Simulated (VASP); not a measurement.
Wanted: the native input for a VASP 6.6.1 run.

- Task: single point
- Functional: r2SCAN
- Potentials or basis: VASP PAW PBE potentials, release 64 (Ti_sv, Zn)
- Cutoff: 520 eV
- k mesh: 6 × 6 × 6
- Occupations: fermi-dirac, width 0.05 eV
- Spin: no spin polarisation
- Dipole correction: no
- Further INCAR settings: ALGO = Normal; EDIFF = 1e-06; NBANDS = 32

The system is Ti3Zn.

```
Ti Zn
1.0
     3.94964    0.00000    0.00000
     0.00000    3.94964    0.00000
     0.00000    0.00000    3.94964
Ti Zn
3 1
Cartesian
  0.0000 1.9748 1.9748
  1.9748 0.0000 1.9748
  1.9748 1.9748 0.0000
  0.0000 0.0000 0.0000
```

The cell comes from a database or a generator and needn't be the stable form of this composition.

The input as run:

POSCAR

```
Ti3Zn
1.0
    3.9496405212      0.0000000000      0.0000000000
    0.0000000000      3.9496405212      0.0000000000
    0.0000000000      0.0000000000      3.9496405212
Ti Zn
3 1
Direct
    0.0000000000      0.5000000000      0.5000000000
    0.5000000000      0.0000000000      0.5000000000
    0.5000000000      0.5000000000      0.0000000000
    0.0000000000      0.0000000000      0.0000000000
```

INCAR.step1

```
  PREC = Accurate
  ENCUT = 520
  ISMEAR = -1
  SIGMA = 0.05
  LREAL = False
  LASPH = True
  NELM = 100
  NBANDS = 32
  GGA = PE
  ALGO = Normal
  EDIFF = 1E-4
  LWAVE = True
  LCHARG = False
```

INCAR.step2

```
  PREC = Accurate
  ENCUT = 520
  EDIFF = 1E-6
  ISMEAR = -1
  SIGMA = 0.05
  LREAL = False
  LASPH = True
  NELM = 100
  ALGO = Normal
  ISIF = 2
  LWAVE = False
  LCHARG = True
  METAGGA = R2SCAN
  LMIXTAU = True
  LELF = True
  LVHAR = True
  NBANDS = 32
  ISTART = 1
```

KPOINTS

```
regular mesh
0
Gamma
  6 6 6
```

Potentials or basis: VASP PAW PBE potentials, release 64 (Ti_sv, Zn).

The run is started by

```bash
$ cat potpaw_PBE.64/Ti_sv/POTCAR potpaw_PBE.64/Zn/POTCAR > POTCAR
$ cp INCAR.step1 INCAR
$ mpirun -np 1 vasp_std > vasp.out
$ cp INCAR.step2 INCAR
$ mpirun -np 1 vasp_std > vasp.out
```

It gave:

```json
{"Pressure": "5.4 GPa", "Band gap on the k mesh": "none (metal or under the smearing width)"}
```

Caveat: the PAW data sets were made with another functional, which shifts forces and pressure a little.

It took 99 s on 1 thread of Intel(R) Xeon(R) Platinum 8488C (Sapphire Rapids), with other jobs on the host, peak memory 0.19 GiB.
